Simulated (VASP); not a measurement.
# KNa3H4 (Pm-3m) in VASP: single point with PBEsol

Aim: the single point of KNa3H4 with PBEsol.

Everything below comes from runs of VASP 6.6.1. Logs are shortened: lines on timing, memory, paths and dates and some standing lists are left out, and cuts for length are marked.

## (1) The cell of the first run

Symmetry: Pm-3m, No. 221, cubic system. Conventional cell: a = 5.119 Å, b = 5.119 Å, c = 5.119 Å, α = 90.00°, β = 90.00°, γ = 90.00°. K (site symmetry m-3m) has 6 H at 2.56 Å within 3.4 Å. Within 3.4 Å of Na (site symmetry 4/mmm) lie 6 H at 2.56 Å. Within 3.4 Å of H (site symmetry m-3m) lie 6 Na at 2.56 Å. Within 3.4 Å of H (site symmetry 4/mmm) lie 2 K at 2.56 Å and 4 Na at 2.56 Å.

## (2) Single point, PBEsol

Contents of INCAR:

```
ALGO     = Normal         # electronic algorithm
EDIFF    = 1E-6           # SCF threshold, eV
ENCUT    = 500            # plane-wave cutoff, eV
GGA      = PS             # functional
GGA_COMPAT= False        
ISIF     = 2              # what is computed and relaxed
ISMEAR   = 0              # smearing method
LASPH    = True           # aspherical terms in the spheres
LCHARG   = True           # write CHGCAR
LELF     = True           # ELF
LREAL    = False          # projectors in reciprocal space
LVHAR    = True         
LWAVE    = False          # write WAVECAR
NBANDS   = 27             # bands
NELM     = 120            # most SCF steps
PREC     = Accurate       # precision mode
SIGMA    = 0.1            # smearing width, eV
```

Contents of KPOINTS:

```
k-points
0
Gamma
  4 4 4
```

Contents of POSCAR:

```
KNa3H4
1.0
    5.1186410000      0.0000000000      0.0000000000
    0.0000000000      5.1186410000      0.0000000000
    0.0000000000      0.0000000000      5.1186410000
K Na H
1 3 4
Direct
    0.5000000000      0.5000000000      0.5000000000
    0.0000000000      0.0000000000      0.5000000000
    0.0000000000      0.5000000000      0.0000000000
    0.5000000000      0.0000000000      0.0000000000
    0.0000000000      0.0000000000      0.0000000000
    0.5000000000      0.5000000000      0.0000000000
    0.5000000000      0.0000000000      0.5000000000
    0.0000000000      0.5000000000      0.5000000000
```

Potentials or basis: VASP PAW PBE potentials, release 64 (K_sv, Na_pv, H).

The run is started by

```sh
> cat potpaw_PBE.64/K_sv/POTCAR potpaw_PBE.64/Na_pv/POTCAR potpaw_PBE.64/H/POTCAR > POTCAR
> mpirun -np 1 vasp_std > vasp.out
```

OUTCAR:

```text
EDIFF = 1E-6
   ENCUT = 500
   GGA = PS
   ISIF = 2
   ISMEAR = 0
   LASPH = True
   LREAL = False
   NELM = 120
   PREC = Accurate

 ion  position               nearest neighbor table
   1  0.500  0.500  0.500-
   2  0.000  0.000  0.500-
   3  0.000  0.500  0.000-
   4  0.500  0.000  0.000-
   5  0.000  0.000  0.000-
   6  0.500  0.500  0.000-
   7  0.500  0.000  0.500-
   8  0.000  0.500  0.500-

  LATTYP: Found a simple cubic cell.
 ALAT       =     5.1186410000

  Lattice vectors:

 A1 = (   5.1186410000,   0.0000000000,   0.0000000000)
 A2 = (   0.0000000000,   5.1186410000,   0.0000000000)
 A3 = (   0.0000000000,   0.0000000000,   5.1186410000)

Analysis of symmetry for initial positions (statically):
=====================================================================
 Subroutine PRICEL returns:
 Original cell was already a primitive cell.

 Routine SETGRP: Setting up the symmetry group for a
 simple cubic supercell.

 Subroutine GETGRP returns: Found 48 space group operations
 (whereof 48 operations were pure point group operations)
 out of a pool of 48 trial point group operations.

The static configuration has the point symmetry O_h .

Analysis of symmetry for dynamics (positions and initial velocities):
=====================================================================
 Subroutine PRICEL returns:
 Original cell was already a primitive cell.

 Routine SETGRP: Setting up the symmetry group for a
 simple cubic supercell.

 Subroutine GETGRP returns: Found 48 space group operations
 (whereof 48 operations were pure point group operations)
 out of a pool of 48 trial point group operations.

The dynamic configuration has the point symmetry O_h .

 Subroutine INISYM returns: Found 48 space group operations
 (whereof 48 operations are pure point group operations),
 and found     1 'primitive' translations

----------------------------------------------------------------------------------------

                                     Primitive cell

  volume of cell :     134.1109

  direct lattice vectors                    reciprocal lattice vectors
     5.118641000  0.000000000  0.000000000     0.195364355  0.000000000  0.000000000
     0.000000000  5.118641000  0.000000000     0.000000000  0.195364355  0.000000000
     0.000000000  0.000000000  5.118641000     0.000000000  0.000000000  0.195364355

  length of vectors
     5.118641000  5.118641000  5.118641000     0.195364355  0.195364355  0.195364355

  position of ions in fractional coordinates (direct lattice)
     0.500000000  0.500000000  0.500000000
     0.000000000  0.000000000  0.500000000
     0.000000000  0.500000000  0.000000000
     0.500000000  0.000000000  0.000000000
     0.000000000  0.000000000  0.000000000
     0.500000000  0.500000000  0.000000000
     0.500000000  0.000000000  0.500000000
     0.000000000  0.500000000  0.500000000

  ion indices of the primitive-cell ions
   primitive index   ion index
                 1           1
                 2           2
                 3           3
                 4           4
                 5           5
                 6           6
                 7           7
                 8           8

----------------------------------------------------------------------------------------

 KPOINTS: k-points

Automatic generation of k-mesh.
 Grid dimensions read from file:
 generate k-points for:    4    4    4

 Generating k-lattice:

  Cartesian coordinates                     Fractional coordinates (reciprocal lattice)
     0.048841089  0.000000000  0.000000000     0.250000000  0.000000000  0.000000000
     0.000000000  0.048841089  0.000000000     0.000000000  0.250000000  0.000000000
     0.000000000  0.000000000  0.048841089     0.000000000  0.000000000  0.250000000

  Length of vectors
     0.048841089  0.048841089  0.048841089

  Shift w.r.t. Gamma in fractional coordinates (k-lattice)
     0.000000000  0.000000000  0.000000000

 Subroutine IBZKPT returns following result:
 ===========================================

 Found     10 irreducible k-points:

 Following reciprocal coordinates:
            Coordinates               Weight
  0.000000  0.000000  0.000000      1.000000
  0.250000  0.000000  0.000000      6.000000
  0.500000  0.000000  0.000000      3.000000
  0.250000  0.250000  0.000000     12.000000
  0.500000  0.250000  0.000000     12.000000
  0.500000  0.500000  0.000000      3.000000
  0.250000  0.250000  0.250000      8.000000
  0.500000  0.250000  0.250000     12.000000
  0.500000  0.500000  0.250000      6.000000
  0.500000  0.500000  0.500000      1.000000
   k-points           NKPTS =     10   k-points in BZ     NKDIM =     10   number of bands    NBANDS=     27
   number of dos      NEDOS =    301   number of ions     NIONS =      8
   total plane-waves  NPLWV =  64000
   dimension x,y,z NGX =    40 NGY =   40 NGZ =   40
   dimension x,y,z NGXF=    80 NGYF=   80 NGZF=   80
   ions per type =               1   3   4
   NGX,Y,Z   is equivalent  to a cutoff of  12.99, 12.99, 12.99 a.u.
   NGXF,Y,Z  is equivalent  to a cutoff of  25.98, 25.98, 25.98 a.u.
 SYSTEM =  unknown system
   PREC   = accura    normal or accurate (medium, high low for compatibility)
   ISTART =      0    job   : 0-new  1-cont  2-samecut
   ICHARG =      2    charge: 1-file 2-atom 10-const
   ISPIN  =      1    spin polarized calculation?
   LNONCOLLINEAR =      F non collinear calculations
   LSORBIT =      F    spin-orbit coupling
   LASPH  =      T    aspherical Exc in radial PAW
   ENCUT  =  500.0 eV  36.75 Ry    6.06 a.u.   9.33  9.33  9.33*2*pi/ulx,y,z
   NELM   =    120;   NELMIN=  2; NELMDL= -5     # of ELM steps
   EDIFF  = 0.1E-05   stopping-criterion for ELM
   LREAL  =      F    real-space projection
[... 7 lines left out ...]
   TEBEG  =    0.0;   TEEND  =   0.0 temperature during run
   PSTRESS=    0.0 pullay stress
   NELECT =      34.0000    total number of electrons
   NUPDOWN=      -1.0000    fix difference up-down
   EMIN   =  10.00;   EMAX   =-10.00  energy-range for DOS
   EFERMI =   0.00;   METHOD = LEGACY
   ISMEAR =     0;   SIGMA  =   0.10  broadening in eV -4-tet -1-fermi 0-gaus
   EFERMI_NEDOS =   21; number of points for ismear=-14 and -15
   IALGO  =     38    algorithm
   IMIX   =      4    mixing-type and parameters
     AMIX     =   0.40;   BMIX     =  1.00
     AMIX_MAG =   1.60;   BMIX_MAG =  1.00
  volume/ion in A,a.u.               =      16.76       113.13
  Fermi-wavevector in a.u.,A,eV,Ry     =   1.036127  1.957997 14.606669  1.073560
  Thomas-Fermi vector in A             =   2.170503
   LORBIT       =      0    0 simple, 1 ext, 2 COOP (PROOUT), +10 PAW based schemes
   GGA     = PS    functional components
   LHFCALC =     F    Hartree Fock is set to
   AEXX    =    0.0000 exact exchange contribution
   IVDW    =     0    specifies the selected vdW correction
   LEPSILON=     F    determine dielectric tensor
   LRPA    =     F    only Hartree local field effects (RPA)
 non-spin polarized calculation
 Gauss-broadening in eV      SIGMA  =   0.10
  energy-cutoff  :      500.00
  volume of cell :      134.11
 maximum number of plane-waves:      3448
 NGX is ok and might be reduce to    40
   NGX = 19   NGY = 19   NGZ = 19

 number of electron      34.0000030 magnetization

 Free energy of the ion-electron system (eV)
  ---------------------------------------------------
  ext. energy  EPLUGINS =         0.00000000
  ---------------------------------------------------
  free energy    TOTEN  =       -19.71048754 eV

  energy without entropy =      -19.71048754  energy(sigma->0) =      -19.71048754

 E-fermi :  -0.6743     XC(G=0):  -7.6206

 val. band max:       -1.2153368081   @ k =   0.5000   0.0000   0.0000
 cond. band min:       1.5405654605   @ k =   0.5000   0.5000   0.5000
 fundamental gap:      2.7559022686
 Fermi energy:        -0.6742963468

 k-point     1 :       0.0000    0.0000    0.0000
  band No.  band energies     occupation
      1     -29.5047      2.00000
      2     -23.8145      2.00000
      3     -23.8145      2.00000
      4     -23.8145      2.00000
      5     -23.7936      2.00000
      6     -23.7936      2.00000
[... 19 lines left out ...]
     26       7.9232      0.00000
     27       7.9232      0.00000

 k-point     2 :       0.2500    0.0000    0.0000
  band No.  band energies     occupation
      1     -29.5044      2.00000
      2     -23.8118      2.00000
      3     -23.8118      2.00000
      4     -23.8100      2.00000
      5     -23.7945      2.00000
      6     -23.7945      2.00000
[... 19 lines left out ...]
     26       7.4628      0.00000
     27       8.5180      0.00000

 k-point     3 :       0.5000    0.0000    0.0000
  band No.  band energies     occupation
      1     -29.5040      2.00000
      2     -23.8081      2.00000
      3     -23.8081      2.00000
      4     -23.7998      2.00000
      5     -23.7972      2.00000
      6     -23.7963      2.00000
[... 19 lines left out ...]
     26       6.5459      0.00000
     27       8.0648      0.00000

 k-point     4 :       0.2500    0.2500    0.0000
  band No.  band energies     occupation
      1     -29.5040      2.00000
      2     -23.8136      2.00000
      3     -23.8088      2.00000
      4     -23.8039      2.00000
      5     -23.8006      2.00000
      6     -23.7949      2.00000
[... 19 lines left out ...]
     26       7.3719      0.00000
     27       7.8225      0.00000
[... 96 lines left out ...]
      4     -23.8072      2.00000
      5     -23.8036      2.00000
      6     -23.7950      2.00000
[... 19 lines left out ...]
     26       7.4015      0.00000
     27       8.0558      0.00000

 k-point     9 :       0.5000    0.5000    0.2500
  band No.  band energies     occupation
      1     -29.5027      2.00000
      2     -23.8216      2.00000
      3     -23.8124      2.00000
      4     -23.8079      2.00000
      5     -23.8079      2.00000
      6     -23.7873      2.00000
[... 19 lines left out ...]
     26       7.0189      0.00000
     27       9.3311      0.00000

 k-point    10 :       0.5000    0.5000    0.5000
  band No.  band energies     occupation
      1     -29.5022      2.00000
      2     -23.8275      2.00000
      3     -23.8127      2.00000
      4     -23.8127      2.00000
      5     -23.8127      2.00000
      6     -23.7819      2.00000
[... 19 lines left out ...]
     26       8.3461      0.00000
     27       8.3461      0.00000

------------------------ aborting loop because EDIFF is reached ----------------------------------------

  FORCE on cell =-STRESS in cart. coord.  units (eV):
  Direction    XX          YY          ZZ          XY          YZ          ZX
  --------------------------------------------------------------------------------------
  -------------------------------------------------------------------------------------
  Total       -0.6165488     -0.6165488     -0.6165488      0.0000000      0.0000000      0.0000000
  in kB       -7.3657001     -7.3657001     -7.3657001      0.0000000      0.0000000      0.0000000
  external PRESSURE =      -7.3657001 kB  Pullay stress =       0.0000000 kB

 VOLUME and BASIS-vectors are now :
 -----------------------------------------------------------------------------
  energy-cutoff  :      500.00
  volume of cell :      134.11
      direct lattice vectors                 reciprocal lattice vectors
     5.118641000  0.000000000  0.000000000     0.195364355  0.000000000  0.000000000
     0.000000000  5.118641000  0.000000000     0.000000000  0.195364355  0.000000000
     0.000000000  0.000000000  5.118641000     0.000000000  0.000000000  0.195364355

 POSITION                                       TOTAL-FORCE (eV/Angst)
 -----------------------------------------------------------------------------------
      2.55932      2.55932      2.55932         0.000000      0.000000      0.000000
      0.00000      0.00000      2.55932         0.000000      0.000000      0.000000
      0.00000      2.55932      0.00000         0.000000      0.000000      0.000000
      2.55932      0.00000      0.00000         0.000000      0.000000      0.000000
      0.00000      0.00000      0.00000         0.000000      0.000000      0.000000
      2.55932      2.55932      0.00000         0.000000      0.000000      0.000000
      2.55932      0.00000      2.55932         0.000000      0.000000      0.000000
      0.00000      2.55932      2.55932         0.000000      0.000000      0.000000
 -----------------------------------------------------------------------------------
    total drift:                               -0.000000      0.000000     -0.000000

  FREE ENERGIE OF THE ION-ELECTRON SYSTEM (eV)
  ---------------------------------------------------
  free  energy   TOTEN  =       -19.7104875437 eV

  energy  without entropy=      -19.7104875437  energy(sigma->0) =      -19.71048754
```

Wall time 29 s (1 thread of Intel Xeon Platinum 8488C (Sapphire Rapids), shared host); peak memory 0.24 GiB.

What came out:

```yaml
Free_energy: -19.7105 eV
Pressure: -0.7 GPa
Band_gap_on_the_k_mesh: 2.76 eV (least direct gap 3.30 eV)
```

Caveat: the PAW data sets were made with another functional, which shifts forces and pressure a little. A k mesh can miss the band edges.
